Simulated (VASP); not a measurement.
# SrP (P-62m) in VASP: single point with r2SCAN

Aim: the single point of SrP with r2SCAN.

Program: VASP 6.6.1. These are calculated values, not measurements. Logs are shortened: lines on timing, memory, paths and dates and some standing lists are left out, and cuts for length are marked.

## Step 1: The cell of the first run

The structure is hexagonal, space group P-62m (No. 189). The conventional cell has a = 8.074 Å, b = 8.074 Å, c = 6.057 Å, α = 90.00°, β = 90.00°, γ = 120.00°. Sr (site symmetry m2m) has 6 P at 3.04 to 3.11 Å and 6 Sr at 4.06 to 4.07 Å within 4.1 Å. Sr (site symmetry m2m) has 6 P at 3.12 to 3.20 Å and 6 Sr at 4.06 to 4.07 Å within 4.1 Å. Within 3.2 Å of P (site symmetry 3) lie 1 P at 2.31 Å and 6 Sr at 3.04 to 3.20 Å. P (site symmetry 3m) has 1 P at 2.25 Å and 6 Sr at 3.11 to 3.12 Å within 3.2 Å.

## Step 2: Single point, r2SCAN

Contents of POSCAR:

```
SrP
1.0
    8.0742180517      0.0000000029      0.0000000000
   -4.0371090284      6.9924779471      0.0000000000
    0.0000000000      0.0000000000      6.0572431400
Sr P
6 6
Direct
    0.3050106233      0.0000000000      0.0000000000
    0.6949893767      0.6949893767      0.0000000000
    0.0000000000      0.3050106233      0.0000000000
    0.6401016869      0.0000000000      0.5000000000
    0.3598983131      0.3598983131      0.5000000000
    0.0000000000      0.6401016869      0.5000000000
    0.3333333333      0.6666666667      0.1909595418
    0.3333333333      0.6666666667      0.8090404582
    0.6666666667      0.3333333333      0.1909595418
    0.6666666667      0.3333333333      0.8090404582
    0.0000000000      0.0000000000      0.3140170419
    0.0000000000      0.0000000000      0.6859829581
```

Contents of INCAR.step1:

```
  PREC = Accurate
  ENCUT = 520
  ISMEAR = -1
  SIGMA = 0.02
  LREAL = False
  LASPH = True
  NELM = 60
  NBANDS = 57
  GGA = PE
  ALGO = Normal
  EDIFF = 1E-4
  LWAVE = True
  LCHARG = False
```

Contents of INCAR.step2:

```
  PREC = Accurate
  ENCUT = 520
  EDIFF = 1E-6
  ISMEAR = -1
  SIGMA = 0.02
  LREAL = False
  LASPH = True
  NELM = 60
  ALGO = Normal
  ISIF = 2
  LWAVE = False
  LCHARG = False
  METAGGA = R2SCAN
  LMIXTAU = True
  NBANDS = 57
  ISTART = 1
```

Contents of KPOINTS:

```
Automatic mesh
0
Gamma
  6 6 6
```

Potentials or basis: VASP PAW PBE potentials, release 64 (Sr_sv, P).

Launch:

```sh
> cat potpaw_PBE.64/Sr_sv/POTCAR potpaw_PBE.64/P/POTCAR > POTCAR
> cp INCAR.step1 INCAR
> mpirun -np 1 vasp_std > vasp.out
> cp INCAR.step2 INCAR
> mpirun -np 1 vasp_std > vasp.out
```

OUTCAR:

```text
PREC = Accurate
   ENCUT = 520
   EDIFF = 1E-6
   ISMEAR = -1
   LREAL = False
   LASPH = True
   NELM = 60
   ISIF = 2
   METAGGA = R2SCAN
   ISTART = 1

 ion  position               nearest neighbor table
   1  0.305  0.000  0.000-   7 3.04   8 3.04   9 3.04  10 3.04  11 3.11  12 3.11   4 4.06   4 4.06
                             6 4.07   6 4.07   5 4.07   5 4.07   2 4.27   3 4.27   3 4.87   2 4.87
   2  0.695  0.695  0.000-   7 3.04   8 3.04   9 3.04  10 3.04  11 3.11  12 3.11   5 4.06   5 4.06
                             6 4.07   6 4.07   4 4.07   4 4.07   1 4.27   3 4.27   3 4.87   1 4.87
   3  0.000  0.305  0.000-   9 3.04  10 3.04   7 3.04   8 3.04  11 3.11  12 3.11   6 4.06   6 4.06
                             5 4.07   5 4.07   4 4.07   4 4.07   1 4.27   2 4.27   1 4.87   2 4.87
   4  0.640  0.000  0.500-  11 3.12  12 3.12   9 3.20  10 3.20   7 3.20   8 3.20   1 4.06   1 4.06
                             3 4.07   3 4.07   2 4.07   2 4.07   6 4.49   5 4.49   6 4.49   5 4.49
   5  0.360  0.360  0.500-  11 3.12  12 3.12   9 3.20  10 3.20   7 3.20   8 3.20   2 4.06   2 4.06
                             3 4.07   3 4.07   1 4.07   1 4.07   6 4.49   6 4.49   4 4.49   4 4.49
   6  0.000  0.640  0.500-  11 3.12  12 3.12   7 3.20   8 3.20   9 3.20  10 3.20   3 4.06   3 4.06
                             2 4.07   2 4.07   1 4.07   1 4.07   5 4.49   4 4.49   5 4.49   4 4.49
   7  0.333  0.667  0.191-   8 2.31   1 3.04   3 3.04   2 3.04   6 3.20   4 3.20   5 3.20
   8  0.333  0.667  0.809-   7 2.31   1 3.04   3 3.04   2 3.04   6 3.20   4 3.20   5 3.20
   9  0.667  0.333  0.191-  10 2.31   3 3.04   1 3.04   2 3.04   4 3.20   6 3.20   5 3.20
  10  0.667  0.333  0.809-   9 2.31   3 3.04   1 3.04   2 3.04   4 3.20   6 3.20   5 3.20
  11  0.000  0.000  0.314-  12 2.25   1 3.11   2 3.11   3 3.11   4 3.12   5 3.12   6 3.12
  12  0.000  0.000  0.686-  11 2.25   1 3.11   2 3.11   3 3.11   4 3.12   5 3.12   6 3.12

  LATTYP: Found a hexagonal cell.
 ALAT       =     8.0742180517
 C/A-ratio  =     0.7501956352

  Lattice vectors:

 A1 = (   8.0742180517,   0.0000000029,   0.0000000000)
 A2 = (  -4.0371090284,   6.9924779471,   0.0000000000)
 A3 = (   0.0000000000,   0.0000000000,   6.0572431400)

Analysis of symmetry for initial positions (statically):
=====================================================================
 Subroutine PRICEL returns:
 Original cell was already a primitive cell.

 Routine SETGRP: Setting up the symmetry group for a
 hexagonal supercell.

 Subroutine GETGRP returns: Found 12 space group operations
 (whereof 12 operations were pure point group operations)
 out of a pool of 24 trial point group operations.

The static configuration has the point symmetry D_3h.

Analysis of symmetry for dynamics (positions and initial velocities):
=====================================================================
 Subroutine PRICEL returns:
 Original cell was already a primitive cell.

 Routine SETGRP: Setting up the symmetry group for a
 hexagonal supercell.

 Subroutine GETGRP returns: Found 12 space group operations
 (whereof 12 operations were pure point group operations)
 out of a pool of 24 trial point group operations.

The dynamic configuration has the point symmetry D_3h.

 Subroutine INISYM returns: Found 12 space group operations
 (whereof 12 operations are pure point group operations),
 and found     1 'primitive' translations

----------------------------------------------------------------------------------------

                                     Primitive cell

  volume of cell :     341.9846

  direct lattice vectors                    reciprocal lattice vectors
     8.074218052  0.000000003  0.000000000     0.123851002  0.071505410  0.000000000
    -4.037109028  6.992477947  0.000000000    -0.000000000  0.143010819  0.000000000
     0.000000000  0.000000000  6.057243140     0.000000000  0.000000000  0.165091606

  length of vectors
     8.074218052  8.074218052  6.057243140     0.143010819  0.143010819  0.165091606

  position of ions in fractional coordinates (direct lattice)
     0.305010623  0.000000000  0.000000000
     0.694989377  0.694989377  0.000000000
     0.000000000  0.305010623  0.000000000
     0.640101687  0.000000000  0.500000000
     0.359898313  0.359898313  0.500000000
     0.000000000  0.640101687  0.500000000
     0.333333333  0.666666667  0.190959542
     0.333333333  0.666666667  0.809040458
     0.666666667  0.333333333  0.190959542
     0.666666667  0.333333333  0.809040458
[... 30 lines left out ...]
    -0.000000000  0.023835137  0.000000000     0.000000000  0.166666667  0.000000000
     0.000000000  0.000000000  0.027515268     0.000000000  0.000000000  0.166666667

  Length of vectors
     0.023835137  0.023835137  0.027515268

  Shift w.r.t. Gamma in fractional coordinates (k-lattice)
     0.000000000  0.000000000  0.000000000

 Subroutine IBZKPT returns following result:
 ===========================================

 Found     28 irreducible k-points:

 Following reciprocal coordinates:
            Coordinates               Weight
  0.000000  0.000000  0.000000      1.000000
  0.166667  0.000000  0.000000      6.000000
  0.333333  0.000000  0.000000      6.000000
  0.500000  0.000000  0.000000      3.000000
  0.166667  0.166667  0.000000      6.000000
  0.333333  0.166667  0.000000     12.000000
[... 16 lines left out ...]
  0.166667  0.000000  0.500000      6.000000
  0.333333  0.000000  0.500000      6.000000
 [... further k-points ...]
   k-points           NKPTS =     28   k-points in BZ     NKDIM =     28   number of bands    NBANDS=     57
   number of dos      NEDOS =    301   number of ions     NIONS =     12
   total plane-waves  NPLWV = 172800
   dimension x,y,z NGX =    60 NGY =   60 NGZ =   48
   dimension x,y,z NGXF=   120 NGYF=  120 NGZF=   96
   ions per type =               6   6
   NGX,Y,Z   is equivalent  to a cutoff of  12.35, 12.35, 13.17 a.u.
   NGXF,Y,Z  is equivalent  to a cutoff of  24.71, 24.71, 26.35 a.u.
 SYSTEM =  unknown system
   PREC   = accura    normal or accurate (medium, high low for compatibility)
   ISTART =      1    job   : 0-new  1-cont  2-samecut
   ICHARG =      0    charge: 1-file 2-atom 10-const
   ISPIN  =      1    spin polarized calculation?
   LNONCOLLINEAR =      F non collinear calculations
   LSORBIT =      F    spin-orbit coupling
   LASPH  =      T    aspherical Exc in radial PAW
   ENCUT  =  520.0 eV  38.22 Ry    6.18 a.u.  15.01 15.01 11.26*2*pi/ulx,y,z
   NELM   =     60;   NELMIN=  2; NELMDL=  0     # of ELM steps
   EDIFF  = 0.1E-05   stopping-criterion for ELM
   LREAL  =      F    real-space projection
   EDIFFG = 0.1E-04   stopping-criterion for IOM
   NSW    =      0    number of steps for IOM
   IBRION =     -1    ionic relax: 0-MD 1-quasi-New 2-CG
   NFREE  =      0    steps in history (QN), initial steepest desc. (CG)
   ISIF   =      2    stress and relaxation
   ISYM   =      2    0-nonsym 1-usesym 2-fastsym
   POTIM  = 0.5000    time-step for ionic-motion
   TEBEG  =    0.0;   TEEND  =   0.0 temperature during run
   PSTRESS=    0.0 pullay stress
   NELECT =      90.0000    total number of electrons
   NUPDOWN=      -1.0000    fix difference up-down
   EMIN   =  10.00;   EMAX   =-10.00  energy-range for DOS
   EFERMI =   0.00;   METHOD = LEGACY
   ISMEAR =    -1;   SIGMA  =   0.02  broadening in eV -4-tet -1-fermi 0-gaus
   EFERMI_NEDOS =   21; number of points for ismear=-14 and -15
   IALGO  =     38    algorithm
   IMIX   =      4    mixing-type and parameters
     AMIX     =   0.40;   BMIX     =  1.00
     AMIX_MAG =   1.60;   BMIX_MAG =  1.00
  volume/ion in A,a.u.               =      28.50       192.32
  Fermi-wavevector in a.u.,A,eV,Ry     =   1.049108  1.982526 14.974943  1.100627
  Thomas-Fermi vector in A             =   2.184057
   LORBIT       =      0    0 simple, 1 ext, 2 COOP (PROOUT), +10 PAW based schemes
   METAGGA = R2SCAN    functional components
   LHFCALC =     F    Hartree Fock is set to
   AEXX    =    0.0000 exact exchange contribution
   IVDW    =     0    specifies the selected vdW correction
   LEPSILON=     F    determine dielectric tensor
   LRPA    =     F    only Hartree local field effects (RPA)
 non-spin polarized calculation
  energy-cutoff  :      520.00
  volume of cell :      341.98
 maximum number of plane-waves:      9232
   NGX = 31   NGY = 31   NGZ = 23

 number of electron      89.9999998 magnetization

 Free energy of the ion-electron system (eV)
  ---------------------------------------------------
  ext. energy  EPLUGINS =         0.00000000
  ---------------------------------------------------
  free energy    TOTEN  =      -159.41070645 eV

  energy without entropy =     -159.41070645  energy(sigma->0) =     -159.41070645

 E-fermi :   3.6265     XC(G=0):  -9.2233

 val. band max:        3.2486988374   @ k =   0.0000   0.0000   0.0000
 cond. band min:       3.9868741532   @ k =   0.0000   0.0000   0.5000
 fundamental gap:      0.7381753158
 Fermi energy:         3.6264530741

 k-point     1 :       0.0000    0.0000    0.0000
  band No.  band energies     occupation
      1     -33.2476      2.00000
      2     -33.2422      2.00000
      3     -33.2422      2.00000
      4     -32.8930      2.00000
      5     -32.8874      2.00000
      6     -32.8874      2.00000
[... 1429 lines left out ...]
     56       6.7722      0.00000
     57       7.4177      0.00000

 [... further k-points ...]

------------------------ aborting loop because EDIFF is reached ----------------------------------------

  FORCE on cell =-STRESS in cart. coord.  units (eV):
  Direction    XX          YY          ZZ          XY          YZ          ZX
  --------------------------------------------------------------------------------------
  -------------------------------------------------------------------------------------
  Total        0.2451395      0.2451395     -0.3543539     -0.0000000     -0.0000000     -0.0000000
  in kB        1.1484640      1.1484640     -1.6601265     -0.0000000     -0.0000000     -0.0000000
  external PRESSURE =       0.2122671 kB  Pullay stress =       0.0000000 kB

 VOLUME and BASIS-vectors are now :
 -----------------------------------------------------------------------------
  energy-cutoff  :      520.00
  volume of cell :      341.98
      direct lattice vectors                 reciprocal lattice vectors
     8.074218052  0.000000003  0.000000000     0.123851002  0.071505410  0.000000000
    -4.037109028  6.992477947  0.000000000    -0.000000000  0.143010819  0.000000000
     0.000000000  0.000000000  6.057243140     0.000000000  0.000000000  0.165091606

 POSITION                                       TOTAL-FORCE (eV/Angst)
 -----------------------------------------------------------------------------------
      2.46272      0.00000      0.00000        -0.001646     -0.000000      0.000000
      2.80575      4.85970      0.00000         0.000823      0.001425      0.000000
     -1.23136      2.13278      0.00000         0.000823     -0.001425      0.000000
      5.16832      0.00000      3.02862        -0.002652     -0.000000      0.000000
      1.45295      2.51658      3.02862         0.001326      0.002296      0.000000
     -2.58416      4.47590      3.02862         0.001326     -0.002296      0.000000
     -0.00000      4.66165      1.15669         0.000000      0.000000     -0.039332
     -0.00000      4.66165      4.90055         0.000000      0.000000      0.039332
      4.03711      2.33083      1.15669         0.000000      0.000000     -0.039332
      4.03711      2.33083      4.90055         0.000000      0.000000      0.039332
      0.00000      0.00000      1.90208         0.000000      0.000000      0.065700
      0.00000      0.00000      4.15517         0.000000      0.000000     -0.065700
 -----------------------------------------------------------------------------------
    total drift:                                0.000002      0.000003      0.000000

  FREE ENERGIE OF THE ION-ELECTRON SYSTEM (eV)
  ---------------------------------------------------
  free  energy   TOTEN  =      -159.4107064482 eV

  energy  without entropy=     -159.4107064481  energy(sigma->0) =     -159.41070645
```

Run time: 35 min. Hardware: 1 thread of Oxide Virtual Turin-like, shared host; peak memory 0.69 GiB.

What came out:

```yaml
Free_energy: -159.4107 eV
Pressure: 0.0 GPa
Largest_force: 0.066 eV/Å
Band_gap_on_the_k_mesh: 0.74 eV (least direct gap 1.40 eV)
```

Forces on the atoms (eV/Å):
```
Sr  -0.002  0.000  0.000
Sr   0.001  0.001  0.000
Sr   0.001 -0.001  0.000
Sr  -0.003  0.000  0.000
Sr   0.001  0.002  0.000
Sr   0.001 -0.002  0.000
P    0.000  0.000 -0.039
P    0.000  0.000  0.039
P    0.000  0.000 -0.039
P    0.000  0.000  0.039
P    0.000  0.000  0.066
P    0.000  0.000 -0.066
```

Stress tensor (GPa, compression positive):
```
 0.11  0.00  0.00
 0.00  0.11  0.00
 0.00  0.00 -0.17
```

Caveat: the PAW data sets were made with another functional, which shifts forces and pressure a little. r2SCAN opens gaps a little over a GGA but as a rule still falls short of measured ones.
